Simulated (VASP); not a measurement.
SbPb, 2 atoms in the cell. The typed cell holds 2 atoms: a = 4.471 Å, b = 4.471 Å, c = 4.471 Å, α = 60.00°, β = 60.00°, γ = 60.00°. The cell comes from a database or a generator and needn't be the stable form of this composition. The cell isn't the ideal one: atoms moved at random, drawn with an rms of 0.05 Å.

* Program: VASP 6.6.1
* Task: single point
* Functional: PBE
* Potentials or basis: VASP PAW PBE potentials, release 64 (Pb_d, Sb)
* Cutoff: 520 eV
* k mesh: 7 × 7 × 7
* Occupations: fermi-dirac, width 0.05 eV
* Spin: no spin polarisation
* Further INCAR settings: ALGO = Normal; EDIFF = 1e-07; NBANDS = 16

Potentials or basis: VASP PAW PBE potentials, release 64 (Pb_d, Sb).

Run with:

```bash
$ cat potpaw_PBE.64/Pb_d/POTCAR potpaw_PBE.64/Sb/POTCAR > POTCAR
$ mpirun -np 1 vasp_std > vasp.out
```

Hardware: 1 thread of Intel(R) Xeon(R) Platinum 8488C (Sapphire Rapids), with other jobs on the host.

Question: How long does it take, and how much memory?

Answer: Run time: 2.3 min on 1 thread of Intel(R) Xeon(R) Platinum 8488C (Sapphire Rapids), with other jobs on the host, peak memory 0.34 GiB. Counts: scf iterations 12, k points 172.
